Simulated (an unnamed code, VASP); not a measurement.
# BN in two plane-wave programs

Aim: how closely do two programs agree when they are given the same cell, functional and k mesh? The structure shown is the end of the unnamed-code relaxation below. Other levels of theory on this material are compared in a session of their own.

Main program and level: unnamed code; plane waves, with VASP 6.6.1 beside it; PBEsol with D3(BJ).

## Step 1: The starting structure

The structure is hexagonal, space group P6_3/mmc (No. 194). The conventional cell has a = 2.502 Å, b = 2.502 Å, c = 6.658 Å, α = 90.00°, β = 90.00°, γ = 120.00°. Nearest to B lie 3 N at 1.44 Å. N has 3 B at 1.44 Å nearest. Farther neighbours and most contacts between anions are not listed.

## Step 2: unnamed code: relaxation, PBEsol with D3(BJ)

The unnamed code runs on its PAW soft_1 files.

This run makes the geometry at which the two programs are then compared.

Contents of input.yaml:

```yaml
crystal:
  lattice:
    - [2.5173067769, 0.0, 0.0]
    - [-1.2586533884, 2.1800516179, 0.0]
    - [0.0, 0.0, 6.5771976067]
  atoms:
    - { symbol: B, position: [0.3333333333, 0.6666666667, 0.25] }
    - { symbol: B, position: [0.6666666667, 0.3333333333, 0.75] }
    - { symbol: "N", position: [0.3333333333, 0.6666666667, 0.75] }
    - { symbol: "N", position: [0.6666666667, 0.3333333333, 0.25] }
kpoints:
  mp_grid: { grid: [12, 12, 4] }
hamiltonian:
  xc: pbesol
  dispersion: d3bj
  pseudopotentials: { kind: paw, paw: { folder: soft_1 }, xc_functional: pbe }
scf:
  occupations: { method: fixed }
output:
  forces: true
  stress: true
  eigenvalues: true
relax:
  adjacent_minimum: "off"
  f_tol: 0.001
  max_steps: 60
  cell: { stress_tol: 0.01, fix: [volume] }
```

Launch:

```
$ dft run input.yaml --threads 4 --pin off --max-ram 16384MiB --backend cpu --events-out ev --progress --plain --runs-dir out
```

Numbers of over 12 decimals in the logs are rounded to 6 here.

The program printed:

```text
Engine: dft, aarch64-unknown-linux-gnu
Pseudopotentials: kind: paw
Pseudopotential: B, paw, valence charge 3, recommended cutoff 420 eV (normal), soft_1/B.paw
Pseudopotential: N, paw, valence charge 5, recommended cutoff 420 eV (normal), soft_1/N.paw
Functional definition: PBEsol
  exchange = pbesol_x
  correlation = pbesol_c
Crystal: 4 atoms, lattice volume = 36.095 Å³
Basis set: ecut = 420 eV, 711 PW (Γ), exchange–correlation on 36×36×90 points (8 copies of the dense FFT grid, shifted against one another)
Bands: 12, of which v1, the nominal top of the filled ones, is band 8 counted from 1 (7 counted from 0)
Symmetry: 24 space group operations
Space group: P63/mmc (ITA 194), of the structure as read, at distance tolerance 3.3e-5 Å
k-points: 57 of 576
Non-local potential: B, projectors of the file, l = 0: 2, l = 1: 2, l = 2: 1
Non-local potential: N, projectors of the file, l = 0: 2, l = 1: 2, l = 2: 1
PAW form: soft (Blöchl's): semilocal exchange-correlation on the pseudo side does not see the compensation charge
PAW frozen core: B, regenerated for the run's functional, and the local potential with it (the file was generated under x = pbe(κ = 0.804, μ = 0.219515), c = pbe(β = 0.066725))
PAW frozen core: N, regenerated for the run's functional, and the local potential with it (the file was generated under x = pbe(κ = 0.804, μ = 0.219515), c = pbe(β = 0.066725))
PAW one-centre angular grid: B, 110 points (default); XC on 64 Gauss nodes
PAW one-centre angular grid: N, 110 points (default); XC on 64 Gauss nodes
Initial density: superposition of atomic densities (chi_scale 0.1, normalization cell, long waves kept (reshape's long-wave potential 0.01 eV rms))
Initial wavefunctions: pseudopotential atomic-orbital guess
Functional: x = pbesol(κ = 0.804, μ = 0.123457), c = pbesol(β = 0.046)
SCF iter   1: F=—  HF=-1070.377757 eV  |F-HF|=—  |Δ(HF+E_count)|=         —  Δρ=1.39e-1  dr2=6.81e0  ethr=3.10e-3  ⟨swp⟩=5.0  Hψ=3622  notcnv=0  defer=78
preconditioner: auto → none  [insulator: Δε(μ)=5.620 eV  Ē_g=16.781 eV  n_scr=4 (ndim 8)  ℏωp=24.7 eV  f_vac=0.000  ε∞_Penn≈3.2]
SCF iter   2: F=—  HF=-1068.212392 eV  |F-HF|=—  |Δ(HF+E_count)|=    2.17e0  Δρ=6.73e-2  dr2=8.77e-1  ethr=3.10e-3  ⟨swp⟩=3.0  Hψ=1923  notcnv=0  defer=104
SCF iter   3: F=—  HF=-1067.977948 eV  |F-HF|=—  |Δ(HF+E_count)|=   2.34e-1  Δρ=2.23e-2  dr2=9.97e-2  ethr=3.10e-3  ⟨swp⟩=2.4  Hψ=1429  notcnv=0  defer=109
SCF iter   4: F=—  HF=-1067.961587 eV  |F-HF|=—  |Δ(HF+E_count)|=   1.64e-2  Δρ=7.99e-3  dr2=1.27e-2  ethr=6.23e-4  ⟨swp⟩=1.8  Hψ=964  notcnv=0  defer=114
SCF iter   5: F=—  HF=-1067.960238 eV  |F-HF|=—  |Δ(HF+E_count)|=   1.35e-3  Δρ=1.11e-3  dr2=2.21e-4  ethr=7.97e-5  ⟨swp⟩=3.0  Hψ=1266  notcnv=0  defer=114
SCF iter   6: F=—  HF=-1067.960270 eV  |F-HF|=—  |Δ(HF+E_count)|=   3.18e-5  Δρ=1.43e-4  dr2=4.48e-6  ethr=1.38e-6  ⟨swp⟩=2.0  Hψ=1077  notcnv=0  defer=103
SCF iter   7: F=—  HF=-1067.960259 eV  |F-HF|=—  |Δ(HF+E_count)|=   1.02e-5  Δρ=6.17e-6  dr2=9.49e-9  ethr=6.25e-10  ⟨swp⟩=5.7  Hψ=4285  notcnv=0
SCF iter   8: F=-1067.960259 eV  HF=-1067.960259 eV  |F-HF|=3.37e-11  |Δ(HF+E_count)|=   6.85e-9  Δρ=3.58e-7  dr2=2.99e-11  ethr=5.93e-11  ⟨swp⟩=1.7  Hψ=2108  notcnv=0
SCF 1 converged in 8 iterations: F = -1067.960259 eV  dr2 = 2.99e-11
  greatest PAW one-centre occupation: 0.796 electrons in one spin orbital (limit 2), on the N atom at site 3 (counted from 0), in its partial waves of l = 0
relax step   1: F+E_penalty+E_count = -1067.96025933 eV  Δ(F+E_penalty+E_count) = +0.000e0 eV  max|allowed force component| = 7.170e-16 eV/Å  Δτ_max = 0.0000 Å  P = -5.211 GPa  Ω = 36.095 Å³  fix = [volume]  reactions: volume -5.211 GPa  (8 SCF iters, dr2 threshold 1.00e-7 eV, accepted)
[...]
relax step   5: F+E_penalty+E_count = -1067.96952195 eV  Δ(F+E_penalty+E_count) = -2.801e-4 eV  max|allowed force component| = 6.022e-16 eV/Å  Δτ_max = 0.0000 Å  P = -1.063 GPa  Ω = 36.095 Å³  fix = [volume]  reactions: volume -1.063 GPa  stress off target by 8.05e-2 GPa on what of the cell is left free  SCF on the basis re-selected at this cell (its energy is not comparable with the rows above)  (5 SCF iters)
[...]
relax step   6: F+E_penalty+E_count = -1067.96952286 eV  Δ(F+E_penalty+E_count) = -9.111e-7 eV  max|allowed force component| = 4.613e-16 eV/Å  Δτ_max = 0.0000 Å  P = -1.010 GPa  Ω = 36.095 Å³  energy of the carried Pulay correction = -1.741e-6 eV  fix = [volume]  reactions: volume -1.010 GPa  (3 SCF iters, dr2 threshold 1.62e-8 eV, accepted)
[...]
relax step   7: F+E_penalty+E_count = -1067.96952242 eV  Δ(F+E_penalty+E_count) = +4.439e-7 eV  max|allowed force component| = 3.562e-16 eV/Å  Δτ_max = 0.0000 Å  P = -0.989 GPa  Ω = 36.095 Å³  energy of the carried Pulay correction = -2.415e-6 eV  fix = [volume]  reactions: volume -0.989 GPa  (4 SCF iters, dr2 threshold 1.31e-9 eV, accepted)
[...]
relax step   8: F+E_penalty+E_count = -1067.96953269 eV  Δ(F+E_penalty+E_count) = -1.027e-5 eV  max|allowed force component| = 1.665e-16 eV/Å  Δτ_max = 0.0000 Å  P = -0.989 GPa  Ω = 36.095 Å³  fix = [volume]  reactions: volume -0.989 GPa  stress off target by 1.41e-3 GPa on what of the cell is left free  SCF on the basis re-selected at this cell (its energy is not comparable with the rows above)  (5 SCF iters)
basis re-selected at this cell: Δ(F+E_penalty+E_count) = -1.027e-5 eV, ΔP = +0.000 GPa vs the last step (what re-selecting the basis moved, of the pressure what is left beyond the Pulay correction that the steps carried, after the strain that the cell walked since its last selection, with what the two solves' SCF thresholds leave and, on support functions, any second-order correction that the steps lacked; it is no m [...]
SCF converged after 5 iterations
Free energy (F): -1067.969533 eV
Harris-Foulkes:  -1067.969533 eV  (|F-HF|=2.27e-13)
Internal energy: -1067.969533 eV  (E = F + TS)
E sigma→0 (E₀):  -1067.969533 eV
Fermi energy:    4.636261 eV
--- Per-component energies (eV) ---
  E_band       = -39.600644
  E_kinetic    = 361.885056
  E_local      = -660.643908  (includes V_loc(G=0)·N_el)
  E_nonlocal   = 86.676931
  E_hartree    = 222.958084
  E_xc         = -182.106745
  E_vxc        = -225.627330  (∫ρ·V_xc dr)
  E_paw        = -398.296078  (= ΣΔE_a)
  E_vpaw       = -47.809363  (= ΣTr[D̂ρ^β])
  E_aug_tail   = 0.001780  (compensation charges beyond the density's cutoff)
  E_ewald      = -498.126926
  E_disp       = -0.403346  (pairwise vdW)
  E_core_change = 0.085619  (= ΣΔE_core)
  E_smearing   = -0.000000  (= −TS)
  E_closure    = 0.000000  (closes the sum)
  Σ components = -1067.969533   (vs F -1067.969533, Δ=0.00e0)
--- Forces (eV/Å), atoms counted from 1 ---
  atom   1  B     -0.00000000    -0.00000000     0.00000000
  atom   2  B     -0.00000000     0.00000000    -0.00000000
  atom   3  N     -0.00000000    -0.00000000     0.00000000
  atom   4  N      0.00000000     0.00000000    -0.00000000
  max |Σ_I F_I| component: 1.67e-16 eV/Å
--- Stress (GPa, compression-positive) ---
       -0.989484       0.000000       0.000000
        0.000000      -0.989484       0.000000
        0.000000       0.000000      -0.987376
  P = ⅓ Tr σ = -0.9888 GPa (-9.888 kbar)
--- Band table (eV; the first three rows and the last of 57) ---
  k-point 0: bands = [... 4 lower, 3.3347, 3.3347, 3.3707, 3.3707, 9.6787, 14.7929, 16.1812, 16.1812]
  k-point 1: bands = [... 4 lower, 3.3402, 3.3402, 3.3658, 3.3658, 10.3862, 13.8878, 16.1990, 16.1990]
  k-point 2: bands = [... 4 lower, 3.3528, 3.3528, 3.3528, 3.3528, 12.0689, 12.0689, 16.2422, 16.2422]
  k-point 56: bands = [... 4 lower, -2.4892, -2.4892, 4.6363, 4.6363, 9.2256, 9.2256, 16.3988, 16.3988]
--- Relaxed structure (6 steps of the walk, 6 accepted, 2 SCFs on fresh bases) ---
  F+E_penalty+E_count = -1067.96953269 eV   max|allowed force component| = 1.665e-16 eV/Å   (the final SCF, on the basis selected at the relaxed cell)
  cell:  # Å, volume = 36.0947 Å³
    - [2.502068, -2.8692808073268827e-11, 2.8369287300433834e-19]
    - [-1.251034, 2.166855, -1.4184643649935565e-19]
    - [7.412303110969417e-19, 0, 6.657558]
  atoms:
    - { symbol: B, position: [0.333333, 0.666667, 0.25] }
    - { symbol: B, position: [0.666667, 0.333333, 0.750000] }
    - { symbol: N, position: [0.333333, 0.666667, 0.750000] }
    - { symbol: N, position: [0.666667, 0.333333, 0.25] }
```

It took 3.4 s on 4 threads of Arm Neoverse V2, shared host; peak memory 0.31 GiB.

In the SCF lines HF is the Harris–Foulkes energy and dr2 the Hartree energy of the density residual, in eV; the loop may stop once dr2 is under the threshold and the program's other checks hold. Hψ counts applications of the Hamiltonian.

## Step 3: VASP: single point, PBEsol with D3(BJ)

The same cell, functional and mesh now go to VASP, with its own data sets.

Lines of VASP's logs that name or quote its potential files are left out.

Contents of INCAR:

```
SYSTEM = BN
PREC = Accurate
ENCUT = 600
EDIFF = 1E-06
NELM = 120
ISMEAR = 0
SIGMA = 0.01
LREAL = .FALSE.
ALGO = Normal
GGA = PS
IVDW = 12
NBANDS = 14
LORBIT = 11
LWAVE = .FALSE.
LCHARG = .FALSE.
ISIF = 2
LASPH = .TRUE.
GGA_COMPAT = .FALSE.
EFERMI = MIDGAP
KPAR = 2
```

Contents of POSCAR:

```
BN
1.0
    2.5020681060      0.0000000000      0.0000000000
   -1.2510340530      2.1668545418      0.0000000000
    0.0000000000      0.0000000000      6.6575575016
B N
2 2
Direct
    0.3333333333      0.6666666667      0.2500000000
    0.6666666667      0.3333333333      0.7500000000
    0.3333333333      0.6666666667      0.7500000000
    0.6666666667      0.3333333333      0.2500000000
```

Contents of KPOINTS:

```
Automatic mesh
0
Gamma
12 12 4
0 0 0
```

The projector-augmented-wave data sets are B and N (PBE family, release 64).

Launch:

```
$ mpirun -np 2 vasp_std
```

The program printed:

```text
[banner, memory and clock lines left out]
running    2 mpi-ranks, on    1 nodes
 distrk:  each k-point on    1 cores,    2 groups
 distr:  one band on    1 cores,    1 groups

 POSCAR found type information on POSCAR B N
 POSCAR found :  2 types and       4 ions
|                                                                             |
|               ----> ADVICE to this user running VASP <----                  |
|                                                                             |
|     You enforced a specific xc type in the INCAR file but a different       |
|     [... a line on the potential file left out ...]
|     I HOPE YOU KNOW WHAT YOU ARE DOING!                                     |
|                                                                             |

 LDA part: xc-table for (Slater+PW92), standard interpolation
 POSCAR, INCAR and KPOINTS ok, starting setup
 FFT: planning ... GRIDC
 FFT: planning ... GRID_SOFT
 FFT: planning ... GRID
 WAVECAR not read
 entering main loop
       N       E                     dE             d eps       ncg     rms          rms(c)
DAV:   1     0.641643678921E+02    0.64164E+02   -0.87174E+03  1596   0.118E+03
DAV:   2    -0.356087973153E+02   -0.99773E+02   -0.89539E+02  2206   0.268E+02
DAV:   3    -0.399878583514E+02   -0.43791E+01   -0.43450E+01  2124   0.566E+01
DAV:   4    -0.400229324304E+02   -0.35074E-01   -0.35062E-01  1812   0.537E+00
DAV:   5    -0.400233407762E+02   -0.40835E-03   -0.40825E-03  2118   0.567E-01    0.110E+01
DAV:   6    -0.369533355338E+02    0.30700E+01   -0.59312E+00  1986   0.202E+01    0.502E+00
DAV:   7    -0.366598797808E+02    0.29346E+00   -0.50352E-01  2022   0.590E+00    0.307E+00
DAV:   8    -0.365759047144E+02    0.83975E-01   -0.24886E-01  1872   0.356E+00    0.451E-01
DAV:   9    -0.365715925336E+02    0.43122E-02   -0.15377E-02  1818   0.106E+00    0.177E-01
DAV:  10    -0.365721997183E+02   -0.60718E-03   -0.92929E-04  1818   0.251E-01    0.306E-02
DAV:  11    -0.365722811414E+02   -0.81423E-04   -0.81277E-05  1998   0.795E-02    0.206E-02
DAV:  12    -0.365722841276E+02   -0.29861E-05   -0.20252E-05  1698   0.358E-02    0.258E-03
DAV:  13    -0.365722841915E+02   -0.63910E-07   -0.71224E-07  1644   0.684E-03
   1 F= -.36975534E+02 E0= -.36975534E+02  d E =0.000000E+00
```

From OUTCAR (step 3):

```text
ion  position               nearest neighbor table
   1  0.333  0.667  0.250-   4 1.44   4 1.44   4 1.44
   2  0.667  0.333  0.750-   3 1.44   3 1.44   3 1.44
   3  0.333  0.667  0.750-   2 1.44   2 1.44   2 1.44
   4  0.667  0.333  0.250-   1 1.44   1 1.44   1 1.44

  LATTYP: Found a hexagonal cell.
 ALAT       =     2.5020681060
 C/A-ratio  =     2.6608218560

 Subroutine GETGRP returns: Found 24 space group operations
 (whereof 12 operations were pure point group operations)

The static configuration has the point symmetry D_3d.
 The point group associated with its full space group is D_6h.

 Found     57 irreducible k-points:

   k-points           NKPTS =     57   k-points in BZ     NKDIM =     57   number of bands    NBANDS=     14

   dimension x,y,z NGX =    20 NGY =   20 NGZ =   54
   dimension x,y,z NGXF=    40 NGYF=   40 NGZF=  108

   ENCUT  =  600.0 eV  44.10 Ry    6.64 a.u.   5.00  5.00 13.30*2*pi/ulx,y,z

   NELECT =      16.0000    total number of electrons

 k-points in reciprocal lattice and weights: Automatic mesh
   0.00000000  0.00000000  0.00000000       0.002
   0.08333333  0.00000000  0.00000000       0.010
   0.16666667  0.00000000  0.00000000       0.010
   0.25000000  0.00000000  0.00000000       0.010
   0.33333333  0.00000000  0.00000000       0.010
   0.41666667  0.00000000  0.00000000       0.010
   0.50000000  0.00000000  0.00000000       0.005
   0.08333333  0.08333333  0.00000000       0.010
   0.16666667  0.08333333  0.00000000       0.021
[...]
0.33333333  0.25000000  0.50000000       0.021
   0.33333333  0.33333333  0.50000000       0.003

 average (electrostatic) potential at core
       1 -29.0398       2 -29.0398       3 -64.9274       4 -64.9274

 E-fermi :   4.2655

 k-point     1 :       0.0000    0.0000    0.0000
  band No.  band energies     occupation
    ...
      4      -1.9636      2.00000
      5       0.8748      2.00000
      6       0.8748      2.00000
      7       0.9112      2.00000
      8       0.9112      2.00000
      9       7.2166      0.00000
     10      12.3328      0.00000
     11      13.7036      0.00000
     12      13.7036      0.00000
     13      13.8271      0.00000
    ...

 k-point     2 :       0.0833    0.0000    0.0000
  band No.  band energies     occupation
    ...
      4      -1.7949      2.00000
      5       0.3145      2.00000
      6       0.3461      2.00000
      7       0.6110      2.00000
      8       0.6517      2.00000
      9       7.4641      0.00000
     10      12.2521      0.00000
     11      13.5365      0.00000
     12      13.7344      0.00000
     13      14.3013      0.00000
    ...

 k-point     3 :       0.1667    0.0000    0.0000
  band No.  band energies     occupation
    ...
      4      -1.2985      2.00000
      5      -1.1078      2.00000
      6      -1.0689      2.00000
      7      -0.0291      2.00000
      8       0.0199      2.00000
      9       8.1153      0.00000
     10      11.8863      0.00000
     11      13.1295      0.00000
     12      13.3131      0.00000
     13      13.6322      0.00000
    ...

 Edisp (eV)   -0.40325

  Total      -0.09076    -0.09076    -0.27809     0.00000     0.00000    -0.00000
  in kB      -4.02881    -4.02881   -12.34402     0.00000     0.00000    -0.00000
  external pressure =       -6.80 kB  Pullay stress =        0.00 kB

  energy-cutoff  :      600.00
  volume of cell :       36.09
      direct lattice vectors                 reciprocal lattice vectors
     2.502068106  0.000000000  0.000000000     0.399669377  0.230749222  0.000000000
    -1.251034053  2.166854542  0.000000000     0.000000000  0.461498444  0.000000000
     0.000000000  0.000000000  6.657557502     0.000000000  0.000000000  0.150205237

 POSITION                                       TOTAL-FORCE (eV/Angst)
 -----------------------------------------------------------------------------------
     -0.00000      1.44457      1.66439        -0.000000      0.000000      0.000000
      1.25103      0.72228      4.99317         0.000000     -0.000000      0.000000
     -0.00000      1.44457      4.99317         0.000000     -0.000000      0.000000
      1.25103      0.72228      1.66439        -0.000000     -0.000000      0.000000
 -----------------------------------------------------------------------------------
    total drift:                               -0.000000      0.000000      0.000000

  FREE ENERGIE OF THE ION-ELECTRON SYSTEM (eV)
  ---------------------------------------------------
  free  energy   TOTEN  =       -36.9755337886 eV

  energy  without entropy=      -36.9755337886  energy(sigma->0) =      -36.97553379

 total charge
# of ion       s       p       d       tot
------------------------------------------
    1        0.743   1.429   0.000   2.173
    2        0.743   1.429   0.000   2.173
    3        1.218   2.780   0.000   3.998
    4        1.218   2.780   0.000   3.998
--------------------------------------------------
tot          3.923   8.419   0.000  12.342

[... 3 further parts left out ...]
```

The run ends at a pressure of -0.68 GPa.

## Step 4: Differences

Known differences besides the potentials themselves: fixed occupations in the unnamed code, narrow Gaussian smearing in VASP; the cutoff is 420 eV in the unnamed code and 600 eV in VASP; the unnamed code makes its cores anew for this functional, VASP keeps those of its PBE data sets; the unnamed code's pressure holds a Pulay correction, VASP's none. Total energies have different zeros and are not compared.

Both answers:

| quantity | unnamed code | VASP | difference |
| --- | --- | --- | --- |
| pressure (GPa) | -0.99 | -0.68 | -0.31 |
| gap on the k mesh (eV) | 4.184 | 4.177 | +0.007 |

A gap on the mesh is an upper bound, since the band edges may lie between its points.

## Step 5: What came out

```yaml
difference_in_gap_on_the_k_mesh_single_point_pbesol_with_d3_bj: 0.0074 eV
```

The difference in gap on the k mesh is 0.0074 eV (single point, PBEsol with D3(BJ)), within the 0.08 eV picked in this series as the mark of a large difference. 4 further pairs of this series are not shown here. Such differences can come from data sets, numerical settings and the points named under the comparisons, not from the functional's error against experiment.

[Lines on the potential files, build, host, timing and source positions are cut from VASP's logs without a mark.]

[Logs are printed without paths, hosts, clocks, repeated set-up lines and the standing remarks that a program may print on its own settings, such as how far it seeks lower states.]

[Hosts, paths, dates, database ids (printed as entryN), source tags and the programs' standing remarks are cut or masked in the printed files.]

[VASP runs that did not converge can be left out without a line of their own.]
